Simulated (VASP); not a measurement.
# CaHN (I4mm) in VASP: notebook, part 2 of 2

VASP 6.6.1. The steps go on from the part before.

### Step 4. Single point, r2SCAN

Input file POSCAR:

```
CaHN
1.0
   -1.8622399094      1.8622399094      2.5475138910
    1.8622399094     -1.8622399094      2.5475138910
    1.8622399094      1.8622399094     -2.5475138910
Ca H N
1 1 1
Direct
    0.0517159100      0.0517159100      0.0000000000
    0.6399354400      0.6399354400      0.0000000000
    0.4583496500      0.4583496500      0.0000000000
```

Input file INCAR.step1:

```
PREC = Accurate
ENCUT = 520
ISMEAR = 0
SIGMA = 0.05
LREAL = False
LASPH = True
NELM = 100
NBANDS = 15
GGA = PE
ALGO = Normal
EDIFF = 1E-4
LWAVE = True
LCHARG = False
```

Input file INCAR.step2:

```
PREC = Accurate
ENCUT = 520
EDIFF = 1E-6
ISMEAR = 0
SIGMA = 0.05
LREAL = False
LASPH = True
NELM = 100
ALGO = Normal
ISIF = 2
LWAVE = False
LCHARG = False
METAGGA = R2SCAN
LMIXTAU = True
NBANDS = 15
ISTART = 1
```

Input file KPOINTS:

```
regular mesh
0
Gamma
  10 10 10
```

Potentials or basis: VASP PAW PBE potentials, release 64 (Ca_sv, H, N).

On the command line:

```
> cat potpaw_PBE.64/Ca_sv/POTCAR potpaw_PBE.64/H/POTCAR potpaw_PBE.64/N/POTCAR > POTCAR
> cp INCAR.step1 INCAR
> mpirun -np 1 vasp_std > vasp.out
> cp INCAR.step2 INCAR
> mpirun -np 1 vasp_std > vasp.out
```

OUTCAR:

```text
PREC = Accurate
   ENCUT = 520
   EDIFF = 1E-6
   ISMEAR = 0
   LREAL = False
   LASPH = True
   NELM = 100
   ISIF = 2
   METAGGA = R2SCAN
   ISTART = 1

 ion  position               nearest neighbor table
   1  0.052  0.052  0.000-   3 2.07
   2  0.640  0.640  0.000-   3 0.93
   3  0.458  0.458  0.000-   2 0.93   1 2.07

  LATTYP: Found a body centered tetragonal cell.
 ALAT       =     3.7244798188
 C/A-ratio  =     1.3679837266

  Lattice vectors:

 A1 = (  -1.8622399094,   1.8622399094,   2.5475138910)
 A2 = (   1.8622399094,  -1.8622399094,   2.5475138910)
 A3 = (   1.8622399094,   1.8622399094,  -2.5475138910)

Analysis of symmetry for initial positions (statically):
=====================================================================
 Subroutine PRICEL returns:
 Original cell was already a primitive cell.

 Routine SETGRP: Setting up the symmetry group for a
 body centered tetragonal supercell.

 Subroutine GETGRP returns: Found  8 space group operations
 (whereof  8 operations were pure point group operations)
 out of a pool of 16 trial point group operations.

The static configuration has the point symmetry C_4v.

Analysis of symmetry for dynamics (positions and initial velocities):
=====================================================================
 Subroutine PRICEL returns:
 Original cell was already a primitive cell.

 Routine SETGRP: Setting up the symmetry group for a
 body centered tetragonal supercell.

 Subroutine GETGRP returns: Found  8 space group operations
 (whereof  8 operations were pure point group operations)
 out of a pool of 16 trial point group operations.

The dynamic configuration has the point symmetry C_4v.

 Subroutine INISYM returns: Found  8 space group operations
 (whereof  8 operations are pure point group operations),
 and found     1 'primitive' translations

----------------------------------------------------------------------------------------

                                     Primitive cell

  volume of cell :      35.3385

  direct lattice vectors                    reciprocal lattice vectors
    -1.862239909  1.862239909  2.547513891     0.000000000  0.268493870  0.196269784
     1.862239909 -1.862239909  2.547513891     0.268493870  0.000000000  0.196269784
     1.862239909  1.862239909 -2.547513891     0.268493870  0.268493870  0.000000000

  length of vectors
     3.664109985  3.664109985  3.664109985     0.332581999  0.332581999  0.379707672

  position of ions in fractional coordinates (direct lattice)
     0.051715910  0.051715910  0.000000000
     0.639935440  0.639935440  0.000000000
     0.458349650  0.458349650  0.000000000

  ion indices of the primitive-cell ions
   primitive index   ion index
                 1           1
                 2           2
                 3           3

----------------------------------------------------------------------------------------

 KPOINTS: regular mesh

Automatic generation of k-mesh.
 Grid dimensions read from file:
 generate k-points for:   10   10   10

[... 44 lines left out ...]
 [... further k-points ...]
   k-points           NKPTS =    102   k-points in BZ     NKDIM =    102   number of bands    NBANDS=     15
   number of dos      NEDOS =    301   number of ions     NIONS =      3
   total plane-waves  NPLWV =  21952
   dimension x,y,z NGX =    28 NGY =   28 NGZ =   28
   dimension x,y,z NGXF=    56 NGYF=   56 NGZF=   56
   ions per type =               1   1   1
   NGX,Y,Z   is equivalent  to a cutoff of  12.70, 12.70, 12.70 a.u.
   NGXF,Y,Z  is equivalent  to a cutoff of  25.41, 25.41, 25.41 a.u.
 SYSTEM =  unknown system
   PREC   = accura    normal or accurate (medium, high low for compatibility)
   ISTART =      1    job   : 0-new  1-cont  2-samecut
   ICHARG =      0    charge: 1-file 2-atom 10-const
   ISPIN  =      1    spin polarized calculation?
   LNONCOLLINEAR =      F non collinear calculations
   LSORBIT =      F    spin-orbit coupling
   LASPH  =      T    aspherical Exc in radial PAW
   ENCUT  =  520.0 eV  38.22 Ry    6.18 a.u.   6.81  6.81  6.81*2*pi/ulx,y,z
   NELM   =    100;   NELMIN=  2; NELMDL=  0     # of ELM steps
   EDIFF  = 0.1E-05   stopping-criterion for ELM
   LREAL  =      F    real-space projection
   EDIFFG = 0.1E-04   stopping-criterion for IOM
   NSW    =      0    number of steps for IOM
   IBRION =     -1    ionic relax: 0-MD 1-quasi-New 2-CG
   NFREE  =      0    steps in history (QN), initial steepest desc. (CG)
   ISIF   =      2    stress and relaxation
   ISYM   =      2    0-nonsym 1-usesym 2-fastsym
   POTIM  = 0.5000    time-step for ionic-motion
   TEBEG  =    0.0;   TEEND  =   0.0 temperature during run
   PSTRESS=    0.0 pullay stress
   NELECT =      16.0000    total number of electrons
   NUPDOWN=      -1.0000    fix difference up-down
   EMIN   =  10.00;   EMAX   =-10.00  energy-range for DOS
   EFERMI =   0.00;   METHOD = LEGACY
   ISMEAR =     0;   SIGMA  =   0.05  broadening in eV -4-tet -1-fermi 0-gaus
   EFERMI_NEDOS =   21; number of points for ismear=-14 and -15
   IALGO  =     38    algorithm
   IMIX   =      4    mixing-type and parameters
     AMIX     =   0.40;   BMIX     =  1.00
     AMIX_MAG =   1.60;   BMIX_MAG =  1.00
  volume/ion in A,a.u.               =      11.78        79.49
  Fermi-wavevector in a.u.,A,eV,Ry     =   1.257088  2.375551 21.500869  1.580269
  Thomas-Fermi vector in A             =   2.390764
   LORBIT       =      0    0 simple, 1 ext, 2 COOP (PROOUT), +10 PAW based schemes
   METAGGA = R2SCAN    functional components
   LHFCALC =     F    Hartree Fock is set to
   AEXX    =    0.0000 exact exchange contribution
   IVDW    =     0    specifies the selected vdW correction
   LEPSILON=     F    determine dielectric tensor
   LRPA    =     F    only Hartree local field effects (RPA)
 non-spin polarized calculation
 Gauss-broadening in eV      SIGMA  =   0.05
  energy-cutoff  :      520.00
  volume of cell :       35.34
 maximum number of plane-waves:       970
   NGX = 13   NGY = 13   NGZ = 13

 number of electron      15.9999997 magnetization

 Free energy of the ion-electron system (eV)
  ---------------------------------------------------
  ext. energy  EPLUGINS =         0.00000000
  ---------------------------------------------------
  free energy    TOTEN  =       -21.74558292 eV

  energy without entropy =      -21.74558292  energy(sigma->0) =      -21.74558292

 E-fermi :   2.4341     XC(G=0): -10.3030

 val. band max:        2.1524228922   @ k =   0.0000   0.0000   0.0000
 cond. band min:       5.4518257985   @ k =   0.5000   0.5000   0.5000
 fundamental gap:      3.2994029063
 Fermi energy:         2.4340512153

 k-point     1 :       0.0000    0.0000    0.0000
  band No.  band energies     occupation
      1     -38.1315      2.00000
      2     -18.3695      2.00000
      3     -18.1494      2.00000
      4     -18.1494      2.00000
      5     -13.2604      2.00000
      6      -1.4077      2.00000
      7       2.1524      2.00000
      8       2.1524      2.00000
      9       5.6243      0.00000
     10       7.9511      0.00000
     11       8.0333      0.00000
     12       8.0333      0.00000
     13       8.3152      0.00000
     14       8.8433      0.00000
[... 401 lines left out ...]
      2     -18.6507      2.00000
      3     -18.3595      2.00000
      4     -18.2535      2.00000
      5     -12.6565      2.00000
      6      -2.3271      2.00000
      7       0.6866      2.00000
      8       1.0361      2.00000
      9       7.2474      0.00000
     10       9.1045      0.00000
     11       9.3718      0.00000
     12      10.0341      0.00000
     13      10.8033      0.00000
     14      12.2912      0.00000
     15      13.2375      0.00000

 [... further k-points ...]

------------------------ aborting loop because EDIFF is reached ----------------------------------------

  FORCE on cell =-STRESS in cart. coord.  units (eV):
  Direction    XX          YY          ZZ          XY          YZ          ZX
  --------------------------------------------------------------------------------------
  -------------------------------------------------------------------------------------
  Total       -1.2713377     -1.2713377      9.8226351      0.0000000     -0.0000000      0.0000000
  in kB      -57.6399647    -57.6399647    445.3390529      0.0000000     -0.0000000      0.0000000
  external PRESSURE =     110.0197078 kB  Pullay stress =       0.0000000 kB

 VOLUME and BASIS-vectors are now :
 -----------------------------------------------------------------------------
  energy-cutoff  :      520.00
  volume of cell :       35.34
      direct lattice vectors                 reciprocal lattice vectors
    -1.862239909  1.862239909  2.547513891     0.000000000  0.268493870  0.196269784
     1.862239909 -1.862239909  2.547513891     0.268493870  0.000000000  0.196269784
     1.862239909  1.862239909 -2.547513891     0.268493870  0.268493870  0.000000000

 POSITION                                       TOTAL-FORCE (eV/Angst)
 -----------------------------------------------------------------------------------
      0.00000      0.00000      0.26349         0.000000      0.000000     -1.435844
      0.00000      0.00000      3.26049        -0.000000     -0.000000      5.152719
      0.00000      0.00000      2.33530         0.000000      0.000000     -3.716875
 -----------------------------------------------------------------------------------
    total drift:                                0.000000      0.000000     -0.000845

  FREE ENERGIE OF THE ION-ELECTRON SYSTEM (eV)
  ---------------------------------------------------
  free  energy   TOTEN  =       -21.7455829194 eV

  energy  without entropy=      -21.7455829194  energy(sigma->0) =      -21.74558292
```

It took 86 s on 1 thread of Intel Xeon 6975P-C (Granite Rapids), shared host; peak memory 0.2 GiB.

Results:

| Item | Value |
| --- | --- |
| Free energy | -21.7456 eV |
| Pressure | 11.0 GPa |
| Largest force | 5.153 eV/Å |
| Band gap on the k mesh | 3.30 eV, indirect (least direct gap 3.47 eV) |

Forces in eV/Å, atoms in the order of the input:
```
Ca   0.000  0.000 -1.436
H    0.000  0.000  5.153
N    0.000  0.000 -3.717
```

Caveat: the PAW data sets were made with another functional, which shifts forces and pressure a little. r2SCAN opens gaps a little over a GGA but as a rule still falls short of measured ones.

### Step 5. Single point, r2SCAN

Input file POSCAR:

```
CaHN
1.0
   -1.8137579506      1.8137579506      2.6855247664
    1.8137579506     -1.8137579506      2.6855247664
    1.8137579506      1.8137579506     -2.6855247664
Ca H N
1 1 1
Direct
    0.0517159100      0.0517159100      0.0000000000
    0.6399354400      0.6399354400      0.0000000000
    0.4583496500      0.4583496500      0.0000000000
```

Input file INCAR.step1:

```
SYSTEM = CaHN
  PREC = Accurate
  ENCUT = 520
  ISMEAR = 0
  SIGMA = 0.05
  LREAL = .False.
  LASPH = .True.
  NELM = 100
  NBANDS = 15
  GGA = PE
  ALGO = Normal
  EDIFF = 1E-4
  LWAVE = .True.
  LCHARG = .False.
```

Input file INCAR.step2:

```
SYSTEM = CaHN
  PREC = Accurate
  ENCUT = 520
  EDIFF = 1E-6
  ISMEAR = 0
  SIGMA = 0.05
  LREAL = .False.
  LASPH = .True.
  NELM = 100
  ALGO = Normal
  ISIF = 2
  LWAVE = .False.
  LCHARG = .True.
  METAGGA = R2SCAN
  LMIXTAU = .True.
  LELF = .True.
  LVHAR = .True.
  NBANDS = 15
  ISTART = 1
```

Input file KPOINTS:

```
regular mesh
0
Gamma
  10 10 10
  0 0 0
```

On the command line:

```
> cat potpaw_PBE.64/Ca_sv/POTCAR potpaw_PBE.64/H/POTCAR potpaw_PBE.64/N/POTCAR > POTCAR
> cp INCAR.step1 INCAR
> mpirun -np 1 vasp_std > vasp.out
> cp INCAR.step2 INCAR
> mpirun -np 1 vasp_std > vasp.out
```

It took 88 s on 1 thread of Intel Xeon 6975P-C (Granite Rapids), shared host; peak memory 0.21 GiB.

The run converged. Its results:

```yaml
Free_energy: -22.1654 eV
Pressure: 4.2 GPa
Largest_force: 2.247 eV/Å
Band_gap_on_the_k_mesh: 3.26 eV, direct
```

Forces in eV/Å, atoms in the order of the input:
```
Ca   0.000  0.000 -0.519
H    0.000  0.000  2.247
N    0.000  0.000 -1.728
```

Stress tensor (GPa, compression positive):
```
-3.49  0.00  0.00
 0.00 -3.49  0.00
 0.00  0.00 19.50
```

Levels at points of the mesh, in eV from the valence-band top:
```csv
k point,band 4,band 5,band 6,band 7,band 8,band 9,band 10,band 11,band 12,band 13
"(0.00, 0.00, 0.00)",-20.47,-15.22,-3.72,0.00,0.00,3.26,5.33,5.89,5.89,5.89
"(0.50, 0.00, 0.00)",-20.50,-14.43,-4.99,-1.92,-0.81,5.38,6.43,7.37,7.50,8.63
"(0.50, 0.50, 0.00)",-20.60,-14.85,-3.91,-1.59,-0.92,3.89,5.46,7.34,7.98,8.31
"(0.50, 0.50, 0.50)",-20.58,-14.82,-4.73,-0.24,-0.24,3.29,5.28,7.67,8.08,8.08
```

Caveat: the PAW data sets were made with another functional, which shifts forces and pressure a little. A k mesh can miss the band edges.
